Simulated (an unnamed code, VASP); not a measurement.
## One calculation of NbRu, two programs

The input INCAR:

```
SYSTEM = NbRu
ALGO     = Normal         ! electronic algorithm
EDIFF    = 1E-6           ! SCF threshold, eV
ENCUT    = 500            ! plane-wave cutoff, eV
GGA      = PS             ! functional
GGA_COMPAT= .FALSE.      
ISIF     = 2              ! what is computed and relaxed
ISMEAR   = 0              ! smearing method
LASPH    = .TRUE.         ! aspherical terms in the spheres
LCHARG   = .TRUE.         ! write CHGCAR
LELF     = .TRUE.         ! ELF
LREAL    = .FALSE.        ! projectors in reciprocal space
LVHAR    = .TRUE.       
LWAVE    = .FALSE.        ! write WAVECAR
NBANDS   = 20             ! bands
NELM     = 120            ! most SCF steps
PREC     = Accurate       ! precision mode
SIGMA    = 0.1            ! smearing width, eV
```

KPOINTS

```
k-points
0
G
  6 6 6
  0 0 0
```

POSCAR

```
NbRu
1.0
    3.0000000000      0.0000000000      0.0000000000
    0.0000000000      3.0000000000      0.0000000000
    0.0000000000      0.0000000000      3.3800000000
Nb Ru
1 1
Direct
    0.0000000000      0.0000000000      0.0000000000
    0.5000000000      0.5000000000      0.5000000000
```

Input for the unnamed code:

```yaml
crystal:
  lattice:
    - [3.0, 0.0, 0.0]
    - [0.0, 3.0, 0.0]
    - [0.0, 0.0, 3.38]
  atoms:
    - { symbol: Nb, position: [0.0, 0.0, 0.0] }
    - { symbol: Ru, position: [0.5, 0.5, 0.5] }
basis:
  ecutwfc: 420
kpoints:
  mp_grid: { grid: [6, 6, 6] }
hamiltonian:
  xc: pbesol
scf:
  occupations: { method: gaussian, width: 0.1 }
output:
  forces: true
  stress: true
  eigenvalues: true
```

Alike in both runs: task single point; functional PBEsol; k mesh 6 × 6 × 6; occupations gaussian, width 0.1 eV; no spin polarisation.

|  | VASP | unnamed code |
| --- | --- | --- |
| version | VASP 6.6.1 | unnamed code |
| potentials or method | VASP PAW PBE potentials, release 64 (Nb_sv, Ru_pv), cutoff 500 eV | scalar-relativistic, plane waves, PAW |
| valence electrons in the cell | 27 | 29 |

VASP gave:

| Property | Result |
| --- | --- |
| gap on the k mesh at the Fermi level (eV) | none |
| pressure (GPa) | 4.3 |
| traceless stress, the component that is largest in VASP (GPa) | -0.96 |

Question: What did the unnamed code give for the same quantities?

Answer: gap on the k mesh at the Fermi level (eV): none; pressure (GPa): 4.6; traceless stress, the component that is largest in VASP (GPa): -0.95.

VASP's potentials were made for PBE, not for PBEsol. A gap of «none» marks a metal or a gap that the smearing closes. VASP's potentials hold 27 valence electrons a cell and the unnamed code's 29, so a difference there can come from the potentials and not from the codes.

Time and hardware:

- unnamed code: 1.5 s of wall time on 1 thread (processor not recorded), started by `dft run input.yaml --threads 1 --pin off --max-ram 2560MiB --backend cpu --events-out ev --progress --plain --runs-dir out`.

Each time is that of a single run on a host shared with other jobs, which can slow it. A time includes anything else that the run computed. The unnamed code was a development build. These times show the scale of the cost.
